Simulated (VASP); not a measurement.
## GaN: convergence with the smearing and precision settings

A convergence test on GaN: the smearing and precision settings. The atoms are off their equilibrium sites, so that forces can be compared too. The series runs use r2SCAN. The smearing tried: ISMEAR = 0, SIGMA = 0.01; ISMEAR = 0, SIGMA = 0.05; ISMEAR = 0, SIGMA = 0.1; ISMEAR = 0, SIGMA = 0.2; ISMEAR = 0, SIGMA = 0.5; ISMEAR = 2, SIGMA = 0.01; ISMEAR = 2, SIGMA = 0.05; ISMEAR = 2, SIGMA = 0.1; ISMEAR = 2, SIGMA = 0.2; ISMEAR = 2, SIGMA = 0.5; ISMEAR = -5. The precision settings tried: PREC = Low; PREC = Medium; PREC = Normal; PREC = Single; PREC = Accurate; LREAL = Auto; ADDGRID = .TRUE.; LASPH = .TRUE.. The atoms of the start are displaced at random from the sites of a P6_3mc cell.

Method: r2SCAN; plane waves and PAW (Ga_d, N), in VASP 6.6.1.

This is a report of a sequence of runs, with most program output left out.

The database entry behind the starting cell differs from later determinations by our own check (about 0.3 % short, ideal inner coordinate), so it need not match the best structure at ambient conditions.

## (1) Set-up

It takes space group P1 (No. 1, triclinic). Conventional cell: a = 3.180 Å, b = 3.180 Å, c = 5.166 Å, α = 90.00°, β = 90.00°, γ = 120.00°. Nearest to Ga lie 4 N at 1.90 to 1.97 Å. Nearest to Ga lie 4 N at 1.88 to 2.00 Å. N has 4 Ga at 1.94 to 2.00 Å nearest. N has 4 Ga at 1.88 to 1.97 Å nearest. Farther neighbours and most contacts between anions are not listed.

## (2) Smearing: ISMEAR = 0, SIGMA = 0.01

With a gap, smearing should do nothing until its tail reaches across the gap. r2SCAN adds the kinetic-energy density, costs more than a GGA and is run with LASPH.

Contents of INCAR:

```
SYSTEM = GaN
PREC = Accurate
ENCUT = 520
EDIFF = 1E-06
NELM = 100
ISMEAR = 0
SIGMA = 0.01
LREAL = .FALSE.
ALGO = Normal
METAGGA = R2SCAN
LASPH = .TRUE.
NBANDS = 24
LORBIT = 11
LWAVE = .FALSE.
LCHARG = .FALSE.
KPAR = 4
ISIF = 2
```

Contents of POSCAR:

```
GaN
1.0
    3.1800000000      0.0000000000      0.0000000000
   -1.5900000000      2.7539607840      0.0000000000
    0.0000000000      0.0000000000      5.1660000000
Ga N
2 2
Direct
    0.3445990000      0.6710750000     -0.0010530000
    0.6793250000      0.3363910000      0.5105920000
    0.3369130000      0.6758760000      0.3761860000
    0.6675310000      0.3195970000      0.8742130000
```

Contents of KPOINTS:

```
Automatic mesh
0
Gamma
8 8 5
0 0 0
```

The projector-augmented-wave data sets are Ga_d and N (PBE family, release 64).

The run is started by

```
$ mpirun -np 4 vasp_std
```

Run time: 47 s. Hardware: 4 MPI ranks of Intel Xeon 6975P-C (Granite Rapids), shared host; peak memory 1.1 GiB.

The gap is read on the k-mesh alone, so it is an upper bound where the band edges lie off the mesh. Spin-orbit coupling is off here; it would split degenerate levels. The PAW data sets were made with PBE, which is usual practice but a small mismatch for other functionals.

This step gave:

```yaml
scf_cycles: 14
electrons: 36
bands: 24
irreducible_k_points: 162
symmetry_operations: 1
free_energy_toten: -43.74 eV
fermi_energy: 5.354 eV
pressure: 2.607 GPa
metallic: no
valence_top_at_k: 0, 0, 0
conduction_bottom_at_k: 0, 0, 0
least_direct_gap_at_k: 0, 0, 0
gap_on_the_k_mesh: 2.263 eV
least_direct_gap_on_the_k_mesh: 2.263 eV
```

The series starts at -10.9353 eV an atom and 2.61 GPa, after 14 cycles in 47 s. The entropy term T·S comes to 0.00 meV an atom in size.

## (3) Smearing: ISMEAR = 0, SIGMA = 0.05

Changes to INCAR since step 2:

```diff
@@ -6,3 +6,3 @@
 ISMEAR = 0
-SIGMA = 0.01
+SIGMA = 0.05
 LREAL = .FALSE.
```

POSCAR is that of step 2.

KPOINTS is that of step 2.

The run is started by

```
$ mpirun -np 4 vasp_std
```

Run time: 47 s. Hardware: 4 MPI ranks; peak memory 1.1 GiB.

Against the run before the energy at zero width stays within 0.01 meV an atom and the pressure within 0.01 GPa, after 14 cycles in 47 s. The entropy term T·S comes to 0.00 meV an atom in size.

## (4) Smearing: ISMEAR = 0, SIGMA = 0.1

Changes to INCAR since step 3:

```diff
@@ -6,3 +6,3 @@
 ISMEAR = 0
-SIGMA = 0.05
+SIGMA = 0.1
 LREAL = .FALSE.
```

POSCAR is that of step 3.

KPOINTS is that of step 3.

The run is started by

```
$ mpirun -np 4 vasp_std
```

Wall time 47 s (4 MPI ranks); peak memory 1.1 GiB; 3.1 min of CPU time.

Against the run before the energy at zero width stays within 0.01 meV an atom and the pressure within 0.01 GPa, after 14 cycles in 47 s. The entropy term T·S comes to 0.00 meV an atom in size.

## (5) Smearing: ISMEAR = 0, SIGMA = 0.2

Changes to INCAR since step 4:

```diff
@@ -6,3 +6,3 @@
 ISMEAR = 0
-SIGMA = 0.1
+SIGMA = 0.2
 LREAL = .FALSE.
```

POSCAR is that of step 4.

KPOINTS is that of step 4.

The run is started by

```
$ mpirun -np 4 vasp_std
```

Elapsed: 50 s, on 4 MPI ranks; peak memory 1 GiB; 3.3 min of CPU time.

Against the run before the energy at zero width stays within 0.01 meV an atom and the pressure within 0.01 GPa, after 14 cycles in 50 s. The entropy term T·S comes to 0.00 meV an atom in size.

## (6) Smearing: ISMEAR = 0, SIGMA = 0.5

Changes to INCAR since step 5:

```diff
@@ -6,3 +6,3 @@
 ISMEAR = 0
-SIGMA = 0.2
+SIGMA = 0.5
 LREAL = .FALSE.
```

POSCAR is that of step 5.

KPOINTS is that of step 5.

The run is started by

```
$ mpirun -np 4 vasp_std
```

Run time: 49 s. Hardware: 4 MPI ranks; peak memory 1.1 GiB; 3.2 min of CPU time.

Against the run before the energy at zero width stays within 0.01 meV an atom and the pressure within 0.01 GPa, after 14 cycles in 49 s. The entropy term T·S comes to 0.01 meV an atom in size.

## (7) Smearing: ISMEAR = 2, SIGMA = 0.01

Changes to INCAR since step 6:

```diff
@@ -5,4 +5,4 @@
 NELM = 100
-ISMEAR = 0
-SIGMA = 0.5
+ISMEAR = 2
+SIGMA = 0.01
 LREAL = .FALSE.
```

POSCAR is that of step 6.

KPOINTS is that of step 6.

The run is started by

```
$ mpirun -np 4 vasp_std
```

Elapsed: 56 s, on 4 MPI ranks; peak memory 1 GiB; 3.7 min of CPU time.

Methfessel-Paxton smearing is not meant for a cell with a gap.

Against the first of the series the energy at zero width stays within 0.01 meV an atom and the pressure within 0.01 GPa, after 14 cycles in 56 s. The entropy term T·S comes to 0.00 meV an atom in size.

## (8) Smearing: ISMEAR = 2, SIGMA = 0.05

Changes to INCAR since step 7:

```diff
@@ -6,3 +6,3 @@
 ISMEAR = 2
-SIGMA = 0.01
+SIGMA = 0.05
 LREAL = .FALSE.
```

POSCAR is that of step 7.

KPOINTS is that of step 7.

The run is started by

```
$ mpirun -np 4 vasp_std
```

Wall time 53 s (4 MPI ranks); peak memory 1 GiB; 3.5 min of CPU time.

Against the run before the energy at zero width stays within 0.01 meV an atom and the pressure within 0.01 GPa, after 14 cycles in 53 s. The entropy term T·S comes to 0.00 meV an atom in size.

## (9) Smearing: ISMEAR = 2, SIGMA = 0.1

Changes to INCAR since step 8:

```diff
@@ -6,3 +6,3 @@
 ISMEAR = 2
-SIGMA = 0.05
+SIGMA = 0.1
 LREAL = .FALSE.
```

POSCAR is that of step 8.

KPOINTS is that of step 8.

The run is started by

```
$ mpirun -np 4 vasp_std
```

It took 51 s on 4 MPI ranks; peak memory 1 GiB.

Against the run before the energy at zero width stays within 0.01 meV an atom and the pressure within 0.01 GPa, after 14 cycles in 51 s. The entropy term T·S comes to 0.00 meV an atom in size.

## (10) Smearing: ISMEAR = 2, SIGMA = 0.2

Changes to INCAR since step 9:

```diff
@@ -6,3 +6,3 @@
 ISMEAR = 2
-SIGMA = 0.1
+SIGMA = 0.2
 LREAL = .FALSE.
```

POSCAR is that of step 9.

KPOINTS is that of step 9.

The run is started by

```
$ mpirun -np 4 vasp_std
```

Elapsed: 55 s, on 4 MPI ranks; peak memory 1 GiB; 3.3 min of CPU time.

Against the run before the energy at zero width moves by -0.01 meV an atom while the pressure stays within 0.01 GPa, after 14 cycles in 55 s. The entropy term T·S comes to 0.13 meV an atom in size.

## (11) Smearing: ISMEAR = 2, SIGMA = 0.5

Changes to INCAR since step 10:

```diff
@@ -6,3 +6,3 @@
 ISMEAR = 2
-SIGMA = 0.2
+SIGMA = 0.5
 LREAL = .FALSE.
```

POSCAR is that of step 10.

KPOINTS is that of step 10.

The run is started by

```
$ mpirun -np 4 vasp_std
```

It took 66 s on 4 MPI ranks; peak memory 1.1 GiB.

Against the run before the energy at zero width moves by +0.14 meV an atom and the pressure by -0.01 GPa, after 14 cycles in 66 s. The entropy term T·S comes to 0.87 meV an atom in size.

## (12) Smearing: ISMEAR = -5

Changes to INCAR since step 11:

```diff
@@ -5,4 +5,4 @@
 NELM = 100
-ISMEAR = 2
-SIGMA = 0.5
+ISMEAR = -5
+SIGMA = 0.05
 LREAL = .FALSE.
```

POSCAR is that of step 11.

KPOINTS is that of step 11.

The run is started by

```
$ mpirun -np 4 vasp_std
```

It took 75 s on 4 MPI ranks; peak memory 1 GiB.

Against the first of the series the energy at zero width stays within 0.01 meV an atom and the pressure within 0.01 GPa, after 14 cycles in 75 s.

## (13) The smearing series as a table

This step: convergence of r2SCAN results with the smearing; plane waves and PAW (VASP 6.6.1).

Derived from the runs above.

Differences are taken from the run with ISMEAR = 0, SIGMA = 0.01. Results of the series, by row:

```
                 setting     status  energy less the reference (meV/atom)  pressure (GPa)  largest force difference (meV/Å)  gap (eV)  SCF cycles  wall time (s)
ISMEAR = 0, SIGMA = 0.01  converged                                     0           2.607                                 0     2.263          14             47
ISMEAR = 0, SIGMA = 0.05  converged                                     0           2.607                                 0     2.263          14             47
 ISMEAR = 0, SIGMA = 0.1  converged                                     0           2.607                                 0     2.263          14             47
 ISMEAR = 0, SIGMA = 0.2  converged                                     0           2.607                                 0     2.263          14             50
 ISMEAR = 0, SIGMA = 0.5  converged                              0.002385           2.607                             0.019     2.263          14             49
ISMEAR = 2, SIGMA = 0.01  converged                                     0           2.607                                 0     2.263          14             56
ISMEAR = 2, SIGMA = 0.05  converged                                     0           2.607                             0.001     2.263          14             53
 ISMEAR = 2, SIGMA = 0.1  converged                              0.001825           2.607                             0.214     2.263          14             51
 ISMEAR = 2, SIGMA = 0.2  converged                             -0.003512           2.606                             1.696     2.263          14             55
 ISMEAR = 2, SIGMA = 0.5  converged                                0.1383             2.6                             4.085     2.263          14             66
             ISMEAR = -5  converged                                     0           2.607                                 0     2.263          14             75
```

## (14) Precision settings: PREC = Low

This step: r2SCAN; plane waves and PAW (Ga_d, N) (VASP 6.6.1).

PREC sets the FFT grids, and LREAL, ADDGRID and LASPH trade speed for accuracy.

Changes to INCAR since step 12:

```diff
@@ -1,3 +1,3 @@
 SYSTEM = GaN
-PREC = Accurate
+PREC = Low
 ENCUT = 520
@@ -5,3 +5,3 @@
 NELM = 100
-ISMEAR = -5
+ISMEAR = -1
 SIGMA = 0.05
```

POSCAR is that of step 12.

KPOINTS is that of step 12.

The run is started by

```
$ mpirun -np 4 vasp_std
```

Wall time 63 s (4 MPI ranks); peak memory 0.87 GiB; 3.3 min of CPU time.

This step gave:

```
free energy (TOTEN)            : -43.77 eV
Fermi energy                   : 6.287 eV
pressure                       : 3.200 GPa
gap on the k-mesh              : 2.264 eV
least direct gap on the k-mesh : 2.264 eV
```

The series starts at -10.9416 eV an atom and 3.20 GPa, after 14 cycles in 63 s.

## (15) Precision settings: PREC = Medium

Changes to INCAR since step 14:

```diff
@@ -1,3 +1,3 @@
 SYSTEM = GaN
-PREC = Low
+PREC = Medium
 ENCUT = 520
```

POSCAR is that of step 14.

KPOINTS is that of step 14.

The run is started by

```
$ mpirun -np 4 vasp_std
```

Elapsed: 59 s, on 4 MPI ranks; peak memory 0.88 GiB; 3.1 min of CPU time.

Against the first of the series the energy moves by +5.73 meV an atom and the pressure by -0.50 GPa, after 14 cycles in 59 s.

## (16) Precision settings: PREC = Normal

Changes to INCAR since step 15:

```diff
@@ -1,3 +1,3 @@
 SYSTEM = GaN
-PREC = Medium
+PREC = Normal
 ENCUT = 520
```

POSCAR is that of step 15.

KPOINTS is that of step 15.

The run is started by

```
$ mpirun -np 4 vasp_std
```

Wall time 60 s (4 MPI ranks); peak memory 0.94 GiB.

Against the first of the series the energy moves by +6.31 meV an atom and the pressure by -0.59 GPa, after 14 cycles in 60 s.

## (17) Precision settings: PREC = Single

Changes to INCAR since step 16:

```diff
@@ -1,3 +1,3 @@
 SYSTEM = GaN
-PREC = Normal
+PREC = Single
 ENCUT = 520
```

POSCAR is that of step 16.

KPOINTS is that of step 16.

The run is started by

```
$ mpirun -np 4 vasp_std
```

The job ended after 66 s (4 MPI ranks; peak memory 0.91 GiB).

Against the first of the series the energy moves by +5.42 meV an atom and the pressure by -0.48 GPa, after 14 cycles in 66 s.

## (18) Precision settings: PREC = Accurate

Changes to INCAR since step 17:

```diff
@@ -1,3 +1,3 @@
 SYSTEM = GaN
-PREC = Single
+PREC = Accurate
 ENCUT = 520
```

POSCAR is that of step 17.

KPOINTS is that of step 17.

The run is started by

```
$ mpirun -np 4 vasp_std
```

Elapsed: 72 s, on 4 MPI ranks; peak memory 1 GiB.

Against the first of the series the energy moves by +6.24 meV an atom and the pressure by -0.59 GPa, after 14 cycles in 72 s.

## (19) Precision settings: LREAL = Auto

Changes to INCAR since step 18:

```diff
@@ -7,3 +7,3 @@
 SIGMA = 0.05
-LREAL = .FALSE.
+LREAL = Auto
 ALGO = Normal
```

POSCAR is that of step 18.

KPOINTS is that of step 18.

The run is started by

```
$ mpirun -np 4 vasp_std
```

The job ended after 74 s (4 MPI ranks; peak memory 0.91 GiB; 3.9 min of CPU time).

Against PREC = Accurate, on which this run builds, the energy moves by -0.34 meV an atom and the pressure by +0.01 GPa, after 14 cycles in 74 s.

## (20) Precision settings: ADDGRID on

Changes to INCAR since step 19:

```diff
@@ -7,3 +7,3 @@
 SIGMA = 0.05
-LREAL = Auto
+LREAL = .FALSE.
 ALGO = Normal
@@ -17 +17,2 @@
 ISIF = 2
+ADDGRID = .TRUE.
```

POSCAR is that of step 19.

KPOINTS is that of step 19.

The run is started by

```
$ mpirun -np 4 vasp_std
```

Wall time 66 s (4 MPI ranks); peak memory 1.3 GiB.

Against PREC = Accurate, on which this run builds, the energy moves by -0.04 meV an atom while the pressure stays within 0.01 GPa, after 14 cycles in 66 s.

## (21) Precision settings: LASPH on

Changes to INCAR since step 20:

```diff
@@ -17,2 +17 @@
 ISIF = 2
-ADDGRID = .TRUE.
```

POSCAR is that of step 20.

KPOINTS is that of step 20.

The run is started by

```
$ mpirun -np 4 vasp_std
```

It took 63 s on 4 MPI ranks; peak memory 1 GiB.

LASPH is on in all runs of this series, so this run repeats PREC = Accurate.

## (22) The precision settings series as a table

This step: convergence of r2SCAN results with the precision; plane waves and PAW (VASP 6.6.1).

Derived from the runs above.

Differences are taken from the run with PREC = Normal. Results of the series, by row:

```
         setting     status  energy less the reference (meV/atom)  pressure (GPa)  largest force difference (meV/Å)  gap (eV)  SCF cycles  wall time (s)
      PREC = Low  converged                                -6.308             3.2                             83.03     2.264          14             63
   PREC = Medium  converged                               -0.5816           2.705                             75.57     2.263          14             59
   PREC = Normal  converged                                     0           2.611                                 0     2.263          14             60
   PREC = Single  converged                               -0.8851           2.716                             36.74     2.264          14             66
 PREC = Accurate  converged                              -0.06401           2.607                             34.28     2.263          14             72
    LREAL = Auto  converged                               -0.4076           2.621                              36.5     2.263          14             74
ADDGRID = .TRUE.  converged                                -0.108           2.607                             34.62     2.263          14             66
  LASPH = .TRUE.  converged                              -0.06401           2.607                             34.28     2.263          14             63
```

## (23) Results

```
spread of the pressure over the smearing           : 0.00728 GPa
spread of the energy over the smearing             : 0.142 meV/atom
spread of the pressure over the precision settings : 0.593 GPa
spread of the energy over the precision settings   : 6.31 meV/atom
```

**Reading.** The usual rule keeps the entropy term T·S under 1 meV an atom, which holds up to a width of 0.5 eV for Gaussian and 0.5 eV for second-order Methfessel-Paxton. Farthest in energy from the narrowest smearing lies ISMEAR = 2, SIGMA = 0.5 (+0.1 meV an atom, -0.01 GPa, 4.1 meV/Å in forces). Methfessel-Paxton smearing is made for metals and can give negative occupations at band edges. Among the precision settings, PREC = Low moves the energy most against PREC = Accurate (-6.2 meV an atom), and PREC = Low the pressure (+0.59 GPa). No setting beats the 72 s of PREC = Accurate by a fifth or more; the slowest converged run is LREAL = Auto, at 74 s. On a shared host such times are rough.

[Lines on the potential files, build, host, timing and source positions are cut from VASP's logs without a mark.]

[Logs are printed without paths, hosts, clocks, repeated set-up lines and the standing remarks that a program may print on its own settings, such as how far it seeks lower states.]

[Hosts, paths, dates, database ids (printed as entryN), source tags and the programs' standing remarks are cut or masked in the printed files.]

[A measured line is paired with the nearest computed mode of its activity, which favours agreement.]

[In band tables of VASP the shares of atoms and orbitals are scaled to a sum of 1 inside the atoms' spheres.]
